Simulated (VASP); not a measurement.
# Ga2Pt (P1) in VASP: further runs

The runs below take Ga2Pt through single point, with PBEsol.

All numbers are computed with VASP 6.6.1; they aren't measurements. Logs are shortened: lines on timing, memory, paths and dates and some standing lists are left out, and cuts for length are marked.

### 1 The cell of the first run

The typed cell holds 3 atoms: a = 4.180 Å, b = 4.180 Å, c = 4.180 Å, α = 60.00°, β = 60.00°, γ = 60.00°.

### 2 Single point, PBEsol

INCAR

```
SYSTEM = Ga2Pt
PREC = Accurate ; ENCUT = 520
EDIFF = 1E-7 ; ISMEAR = -1
SIGMA = 0.05 ; LREAL = .FALSE.
LASPH = .TRUE. ; NELM = 100
ALGO = Normal ; ISIF = 2
LWAVE = .FALSE. ; LCHARG = .FALSE.
GGA = PS ; NBANDS = 25
```

KPOINTS

```
regular mesh
0
G
  5 5 5
  0 0 0
```

POSCAR

```
Ga2Pt
1.0
    0.0000000000      2.9555000000      2.9555000000
    2.9555000000      0.0000000000      2.9555000000
    2.9555000000      2.9555000000      0.0000000000
Ga Pt
2 1
Direct
    0.2091350705      0.2801635132      0.2648106764
    0.7243068999      0.7270139162      0.7394617939
   -0.0320605515     -0.0229691976      0.0420663673
```

Potentials or basis: VASP PAW PBE potentials, release 64 (Ga_d, Pt).

Started as:

```
$ cat potpaw_PBE.64/Ga_d/POTCAR potpaw_PBE.64/Pt/POTCAR > POTCAR
$ mpirun -np 1 vasp_std > vasp.out
```

OUTCAR:

```text
SYSTEM = Ga2Pt
   PREC = Accurate
   ENCUT = 520
   EDIFF = 1E-7
   ISMEAR = -1
   LREAL = .FALSE.
   LASPH = .TRUE.
   NELM = 100
   ISIF = 2
   GGA = PS

 ion  position               nearest neighbor table
   1  0.209  0.280  0.265-   3 2.38   3 2.60   3 2.62   3 2.66   2 2.73   2 2.85
   2  0.724  0.727  0.739-   3 2.38   3 2.57   3 2.59   3 2.72   1 2.73   1 2.85
   3  0.968  0.977  0.042-   1 2.38   2 2.38   2 2.57   2 2.59   1 2.60   1 2.62   1 2.66   2 2.72

  LATTYP: Found a face centered cubic cell.
 ALAT       =     5.9110000000

  Lattice vectors:

 A1 = (   0.0000000000,   2.9555000000,   2.9555000000)
 A2 = (   2.9555000000,   0.0000000000,   2.9555000000)
 A3 = (   2.9555000000,   2.9555000000,   0.0000000000)

Analysis of symmetry for initial positions (statically):
=====================================================================
 Subroutine PRICEL returns:
 Original cell was already a primitive cell.

 Routine SETGRP: Setting up the symmetry group for a
 face centered cubic supercell.

 Subroutine GETGRP returns: Found  1 space group operations
 (whereof  1 operations were pure point group operations)
 out of a pool of 48 trial point group operations.

The static configuration has the point symmetry C_1 .

Analysis of symmetry for dynamics (positions and initial velocities):
=====================================================================
 Subroutine PRICEL returns:
 Original cell was already a primitive cell.

 Routine SETGRP: Setting up the symmetry group for a
 face centered cubic supercell.

 Subroutine GETGRP returns: Found  1 space group operations
 (whereof  1 operations were pure point group operations)
 out of a pool of 48 trial point group operations.

The dynamic configuration has the point symmetry C_1 .

 Subroutine INISYM returns: Found  1 space group operations
 (whereof  1 operations are pure point group operations),
 and found     1 'primitive' translations

----------------------------------------------------------------------------------------

                                     Primitive cell

  volume of cell :      51.6325

  direct lattice vectors                    reciprocal lattice vectors
     0.000000000  2.955500000  2.955500000    -0.169176112  0.169176112  0.169176112
     2.955500000  0.000000000  2.955500000     0.169176112 -0.169176112  0.169176112
     2.955500000  2.955500000  0.000000000     0.169176112  0.169176112 -0.169176112

  length of vectors
     4.179708184  4.179708184  4.179708184     0.293021622  0.293021622  0.293021622

  position of ions in fractional coordinates (direct lattice)
     0.209135070  0.280163513  0.264810676
     0.724306900  0.727013916  0.739461794
     0.967939448  0.977030802  0.042066367

  ion indices of the primitive-cell ions
   primitive index   ion index
                 1           1
                 2           2
                 3           3

----------------------------------------------------------------------------------------

 KPOINTS: regular mesh

Automatic generation of k-mesh.
 Grid dimensions read from file:
 generate k-points for:    5    5    5

 Generating k-lattice:

  Cartesian coordinates                     Fractional coordinates (reciprocal lattice)
    -0.033835222  0.033835222  0.033835222     0.200000000  0.000000000  0.000000000
     0.033835222 -0.033835222  0.033835222     0.000000000  0.200000000  0.000000000
     0.033835222  0.033835222 -0.033835222     0.000000000  0.000000000  0.200000000

  Length of vectors
     0.058604324  0.058604324  0.058604324

  Shift w.r.t. Gamma in fractional coordinates (k-lattice)
     0.000000000  0.000000000  0.000000000

 Subroutine IBZKPT returns following result:
 ===========================================

 Found     63 irreducible k-points:

 Following reciprocal coordinates:
            Coordinates               Weight
  0.000000  0.000000  0.000000      1.000000
  0.200000  0.000000  0.000000      2.000000
  0.000000  0.200000  0.000000      2.000000
  0.000000  0.000000  0.200000      2.000000
  0.200000  0.200000  0.200000      2.000000
  0.400000  0.000000  0.000000      2.000000
[... 16 lines left out ...]
  0.200000  0.400000  0.400000      2.000000
  0.400000  0.000000  0.200000      2.000000
 [... further k-points ...]
   k-points           NKPTS =     63   k-points in BZ     NKDIM =     63   number of bands    NBANDS=     25
   number of dos      NEDOS =    301   number of ions     NIONS =      3
   total plane-waves  NPLWV =  32768
   dimension x,y,z NGX =    32 NGY =   32 NGZ =   32
   dimension x,y,z NGXF=    64 NGYF=   64 NGZF=   64
   ions per type =               2   1
   NGX,Y,Z   is equivalent  to a cutoff of  12.73, 12.73, 12.73 a.u.
   NGXF,Y,Z  is equivalent  to a cutoff of  25.46, 25.46, 25.46 a.u.
 SYSTEM =  Ga2Pt
   PREC   = accura    normal or accurate (medium, high low for compatibility)
   ISTART =      0    job   : 0-new  1-cont  2-samecut
   ICHARG =      2    charge: 1-file 2-atom 10-const
   ISPIN  =      1    spin polarized calculation?
   LNONCOLLINEAR =      F non collinear calculations
   LSORBIT =      F    spin-orbit coupling
   LASPH  =      T    aspherical Exc in radial PAW
   ENCUT  =  520.0 eV  38.22 Ry    6.18 a.u.   7.77  7.77  7.77*2*pi/ulx,y,z
   NELM   =    100;   NELMIN=  2; NELMDL= -5     # of ELM steps
   EDIFF  = 0.1E-06   stopping-criterion for ELM
   LREAL  =      F    real-space projection
   EDIFFG = 0.1E-05   stopping-criterion for IOM
   NSW    =      0    number of steps for IOM
   IBRION =     -1    ionic relax: 0-MD 1-quasi-New 2-CG
   NFREE  =      0    steps in history (QN), initial steepest desc. (CG)
   ISIF   =      2    stress and relaxation
   ISYM   =      2    0-nonsym 1-usesym 2-fastsym
   POTIM  = 0.5000    time-step for ionic-motion
   TEBEG  =    0.0;   TEEND  =   0.0 temperature during run
   PSTRESS=    0.0 pullay stress
   NELECT =      36.0000    total number of electrons
   NUPDOWN=      -1.0000    fix difference up-down
   EMIN   =  10.00;   EMAX   =-10.00  energy-range for DOS
   EFERMI =   0.00;   METHOD = LEGACY
   ISMEAR =    -1;   SIGMA  =   0.05  broadening in eV -4-tet -1-fermi 0-gaus
   EFERMI_NEDOS =   21; number of points for ismear=-14 and -15
   IALGO  =     38    algorithm
   IMIX   =      4    mixing-type and parameters
     AMIX     =   0.40;   BMIX     =  1.00
     AMIX_MAG =   1.60;   BMIX_MAG =  1.00
  volume/ion in A,a.u.               =      17.21       116.14
  Fermi-wavevector in a.u.,A,eV,Ry     =   1.451670  2.743259 28.672198  2.107347
  Thomas-Fermi vector in A             =   2.569141
   LORBIT       =      0    0 simple, 1 ext, 2 COOP (PROOUT), +10 PAW based schemes
   GGA     = PS    functional components
   LHFCALC =     F    Hartree Fock is set to
   AEXX    =    0.0000 exact exchange contribution
   IVDW    =     0    specifies the selected vdW correction
   LEPSILON=     F    determine dielectric tensor
   LRPA    =     F    only Hartree local field effects (RPA)
 non-spin polarized calculation
  energy-cutoff  :      520.00
  volume of cell :       51.63
 maximum number of plane-waves:      1411
   NGX = 15   NGY = 15   NGZ = 15

 number of electron      36.0000000 magnetization

 Free energy of the ion-electron system (eV)
  ---------------------------------------------------
  ext. energy  EPLUGINS =         0.00000000
  ---------------------------------------------------
  free energy    TOTEN  =       -15.14797369 eV

  energy without entropy =      -15.13756160  energy(sigma->0) =      -15.14276765

 E-fermi :   7.0746     XC(G=0): -11.8048

 val. band max:        7.0720682779   @ k =   0.2000   0.2000  -0.2000
 cond. band min:       7.0861257595   @ k =  -0.2000   0.2000  -0.2000
 fundamental gap:      0.0140574816
 Fermi energy:         7.0745771596

 k-point     1 :       0.0000    0.0000    0.0000
  band No.  band energies     occupation
      1      -7.9213      2.00000
      2      -7.8948      2.00000
      3      -7.8070      2.00000
      4      -7.7979      2.00000
      5      -7.7870      2.00000
      6      -7.6282      2.00000
[... 17 lines left out ...]
     24      13.1893      0.00000
     25      13.6656      0.00000

 k-point     2 :       0.2000    0.0000    0.0000
  band No.  band energies     occupation
      1      -7.8869      2.00000
      2      -7.8607      2.00000
      3      -7.8001      2.00000
      4      -7.7837      2.00000
      5      -7.7730      2.00000
      6      -7.6417      2.00000
[... 17 lines left out ...]
     24      14.2907      0.00000
     25      14.8235      0.00000

 k-point     3 :       0.0000    0.2000    0.0000
  band No.  band energies     occupation
      1      -7.8871      2.00000
      2      -7.8568      2.00000
      3      -7.8162      2.00000
      4      -7.7851      2.00000
      5      -7.7820      2.00000
      6      -7.6379      2.00000
[... 17 lines left out ...]
     24      14.4582      0.00000
     25      14.8338      0.00000

 k-point     4 :       0.0000    0.0000    0.2000
  band No.  band energies     occupation
      1      -7.8885      2.00000
      2      -7.8573      2.00000
      3      -7.8133      2.00000
      4      -7.7811      2.00000
      5      -7.7752      2.00000
      6      -7.6386      2.00000
[... 17 lines left out ...]
     24      14.4295      0.00000
     25      14.7374      0.00000
[... 477 lines left out ...]
 k-point    22 :      -0.2000    0.2000   -0.2000
  band No.  band energies     occupation
      1      -7.8665      2.00000
      2      -7.8455      2.00000
      3      -7.7627      2.00000
      4      -7.7485      2.00000
      5      -7.7299      2.00000
      6      -7.6951      2.00000
[... 17 lines left out ...]
     24      14.4781      0.00000
     25      18.4486      0.00000

 k-point    23 :       0.2000    0.4000    0.4000
  band No.  band energies     occupation
      1      -7.8374      2.00000
      2      -7.8212      2.00000
      3      -7.7958      2.00000
      4      -7.7461      2.00000
      5      -7.7394      2.00000
      6      -7.6727      2.00000
[... 17 lines left out ...]
     24      14.6508      0.00000
     25      18.5987      0.00000

 k-point    24 :       0.4000    0.0000    0.2000
  band No.  band energies     occupation
      1      -7.8687      2.00000
      2      -7.8273      2.00000
      3      -7.7609      2.00000
      4      -7.7389      2.00000
      5      -7.7192      2.00000
      6      -7.6927      2.00000
[... 17 lines left out ...]
     24      14.6632      0.00000
     25      18.8366      0.00000

 [... further k-points ...]
[... 5 lines left out ...]
  --------------------------------------------------------------------------------------
  -------------------------------------------------------------------------------------
  Total        1.5908854      1.2009609      1.3937953     -0.7554303     -2.5917058     -0.1059921
  in kB       49.3658474     37.2663252     43.2500568    -23.4413203    -80.4217282     -3.2889808
  external PRESSURE =      43.2940764 kB  Pullay stress =       0.0000000 kB

 VOLUME and BASIS-vectors are now :
 -----------------------------------------------------------------------------
  energy-cutoff  :      520.00
  volume of cell :       51.63
      direct lattice vectors                 reciprocal lattice vectors
     0.000000000  2.955500000  2.955500000    -0.169176112  0.169176112  0.169176112
     2.955500000  0.000000000  2.955500000     0.169176112 -0.169176112  0.169176112
     2.955500000  2.955500000  0.000000000     0.169176112  0.169176112 -0.169176112

 POSITION                                       TOTAL-FORCE (eV/Angst)
 -----------------------------------------------------------------------------------
      1.61067      1.40075      1.44612        -1.001695      0.674860     -0.927159
      4.33417      4.32617      4.28938         1.114828      0.747077     -0.363237
      3.01194      2.98507      5.74836        -0.113133     -1.421937      1.290396
 -----------------------------------------------------------------------------------
    total drift:                                0.000059     -0.001007     -0.000219

  FREE ENERGIE OF THE ION-ELECTRON SYSTEM (eV)
  ---------------------------------------------------
  free  energy   TOTEN  =       -15.1479736941 eV

  energy  without entropy=      -15.1375616043  energy(sigma->0) =      -15.14276765
```

Wall time 1.7 min (1 thread of Intel Xeon Platinum 8375C at 2.90GHz (Ice Lake), shared host); peak memory 0.22 GiB.

What came out:

```yaml
Free_energy: -15.1480 eV
Pressure: 4.3 GPa
Largest_force: 1.923 eV/Å
Band_gap_on_the_k_mesh: zero (bands 18 and 19 overlap by 5.63 eV)
```

Forces in eV/Å, atoms in the order of the input:
```
Ga  -1.002  0.675 -0.927
Ga   1.115  0.747 -0.363
Pt  -0.113 -1.422  1.290
```

Levels at points of the mesh, in eV from the Fermi level:
| k point | band 14 | band 15 | band 16 | band 17 | band 18 | band 19 | band 20 | band 21 | band 22 | band 23 |
| --- | --- | --- | --- | --- | --- | --- | --- | --- | --- | --- |
| (0.00, 0.00, 0.00) | -4.83 | -3.31 | -3.28 | 0.23 | 4.49 | 4.88 | 5.05 | 5.26 | 5.41 | 5.67 |

Caveat: the k points lie up to 0.37 Å⁻¹ apart, too coarse for converged energies and pressures of a metal; the PAW data sets were made with another functional, which shifts forces and pressure a little; spin-orbit coupling is left out, which moves the levels of the heavy elements.

### 3 Single point, PBEsol

INCAR

```
PREC     = Accurate       # precision mode
ENCUT    = 520            # plane-wave cutoff, eV
EDIFF    = 1E-6           # SCF threshold, eV
ISMEAR   = -1             # smearing method
SIGMA    = 0.05           # smearing width, eV
LREAL    = False          # projectors in reciprocal space
LASPH    = True           # aspherical terms in the spheres
NELM     = 60             # most SCF steps
ALGO     = Normal         # electronic algorithm
ISIF     = 2              # what is computed and relaxed
LWAVE    = False          # write WAVECAR
LCHARG   = False          # write CHGCAR
GGA      = PS             # functional
NBANDS   = 25             # bands
```

KPOINTS

```
Automatic mesh
0
Gamma
  5 5 5
```

POSCAR

```
Ga2Pt
1.0
    0.0000000000      2.9555000000      2.9555000000
    2.9555000000      0.0000000000      2.9555000000
    2.9555000000      2.9555000000      0.0000000000
Ga Pt
2 1
Direct
    0.2217649901      0.2363620438      0.2749305550
    0.7119891584      0.7270558067      0.7769144946
   -0.0323727333      0.0207904882     -0.0055061656
```

Potentials or basis: VASP PAW PBE potentials, release 64 (Ga_d, Pt).

Started as:

```
$ cat potpaw_PBE.64/Ga_d/POTCAR potpaw_PBE.64/Pt/POTCAR > POTCAR
$ mpirun -np 1 vasp_std > vasp.out
```

OUTCAR:

```text
PREC = Accurate
   ENCUT = 520
   EDIFF = 1E-6
   ISMEAR = -1
   LREAL = False
   LASPH = True
   NELM = 60
   ISIF = 2
   GGA = PS

 ion  position               nearest neighbor table
   1  0.222  0.236  0.275-   3 2.46   3 2.55   3 2.56   3 2.68   2 2.90
   2  0.712  0.727  0.777-   3 2.41   3 2.55   3 2.62   3 2.67   1 2.90
   3  0.968  0.021  0.994-   2 2.41   1 2.46   2 2.55   1 2.55   1 2.56   2 2.62   2 2.67   1 2.68

  LATTYP: Found a face centered cubic cell.
 ALAT       =     5.9110000000

  Lattice vectors:

[... 192 lines left out ...]
      5      -7.7533      2.00000
      6      -7.5893      2.00000
[... 661 lines left out ...]
     24      14.4209      0.00000
     25      18.7146      0.00000

 [... further k-points ...]
[... 5 lines left out ...]
  --------------------------------------------------------------------------------------
  -------------------------------------------------------------------------------------
  Total        1.2271588      1.0591290      0.9407768     -0.6642963     -0.6753700     -0.0842296
  in kB       38.0792570     32.8652222     29.1927011    -20.6133959    -20.9570155     -2.6136811
  external PRESSURE =      33.3790601 kB  Pullay stress =       0.0000000 kB

 VOLUME and BASIS-vectors are now :
 -----------------------------------------------------------------------------
  energy-cutoff  :      520.00
  volume of cell :       51.63
      direct lattice vectors                 reciprocal lattice vectors
     0.000000000  2.955500000  2.955500000    -0.169176112  0.169176112  0.169176112
     2.955500000  0.000000000  2.955500000     0.169176112 -0.169176112  0.169176112
     2.955500000  2.955500000  0.000000000     0.169176112  0.169176112 -0.169176112

 POSITION                                       TOTAL-FORCE (eV/Angst)
 -----------------------------------------------------------------------------------
      1.51113      1.46798      1.35399        -0.129498     -0.418651      0.364862
      4.44498      4.40045      4.25310         0.394089     -0.468882      0.688398
      3.00067      5.79905      2.92127        -0.264591      0.887533     -1.053260
 -----------------------------------------------------------------------------------
    total drift:                                0.000500      0.000106     -0.000087

  FREE ENERGIE OF THE ION-ELECTRON SYSTEM (eV)
  ---------------------------------------------------
  free  energy   TOTEN  =       -15.2738225077 eV

  energy  without entropy=      -15.2573427024  energy(sigma->0) =      -15.26558261
```

OSZICAR:

```text
N       E                     dE             d eps       ncg     rms          rms(c)
DAV:   1     0.250973578390E+03    0.25097E+03   -0.17511E+04  3399   0.256E+03
DAV:   2     0.922692152495E+01   -0.24175E+03   -0.23063E+03  3302   0.487E+02
DAV:   3    -0.152309639529E+02   -0.24458E+02   -0.24142E+02  3766   0.124E+02
DAV:   4    -0.157717357053E+02   -0.54077E+00   -0.53906E+00  3584   0.198E+01
DAV:   5    -0.157868014344E+02   -0.15066E-01   -0.15061E-01  4273   0.305E+00    0.919E+00
DAV:   6    -0.153788783610E+02    0.40792E+00   -0.13175E+00  3484   0.926E+00    0.374E+00
DAV:   7    -0.153005692175E+02    0.78309E-01   -0.11758E-01  4280   0.462E+00    0.222E+00
DAV:   8    -0.152744971222E+02    0.26072E-01   -0.37066E-02  4362   0.144E+00    0.302E-01
DAV:   9    -0.152737874579E+02    0.70966E-03   -0.45385E-03  3753   0.975E-01    0.105E-01
DAV:  10    -0.152738202115E+02   -0.32754E-04   -0.52682E-04  3872   0.314E-01    0.278E-02
DAV:  11    -0.152738198948E+02    0.31677E-06   -0.68653E-05  3986   0.164E-01    0.700E-03
DAV:  12    -0.152738225723E+02   -0.26775E-05   -0.85437E-06  3438   0.422E-02    0.414E-03
DAV:  13    -0.152738225077E+02    0.64598E-07   -0.11026E-06  2467   0.215E-02
   1 F= -.15273823E+02 E0= -.15265583E+02  d E =-.164798E-01
```

It took 1.8 min on 1 thread of Intel Xeon Platinum 8375C at 2.90GHz (Ice Lake), shared host; peak memory 0.21 GiB.

Results:

| Item | Value |
| --- | --- |
| Free energy | -15.2738 eV |
| Pressure | 3.3 GPa |
| Largest force | 1.403 eV/Å |
| Band gap on the k mesh | zero (bands 18 and 19 overlap by 5.97 eV) |

Forces in eV/Å, atoms in the order of the input:
```
Ga  -0.129 -0.419  0.365
Ga   0.394 -0.469  0.688
Pt  -0.265  0.888 -1.053
```

Caveat: the k points lie up to 0.37 Å⁻¹ apart, too coarse for converged energies and pressures of a metal; the PAW data sets were made with another functional, which shifts forces and pressure a little; spin-orbit coupling is left out, which moves the levels of the heavy elements.
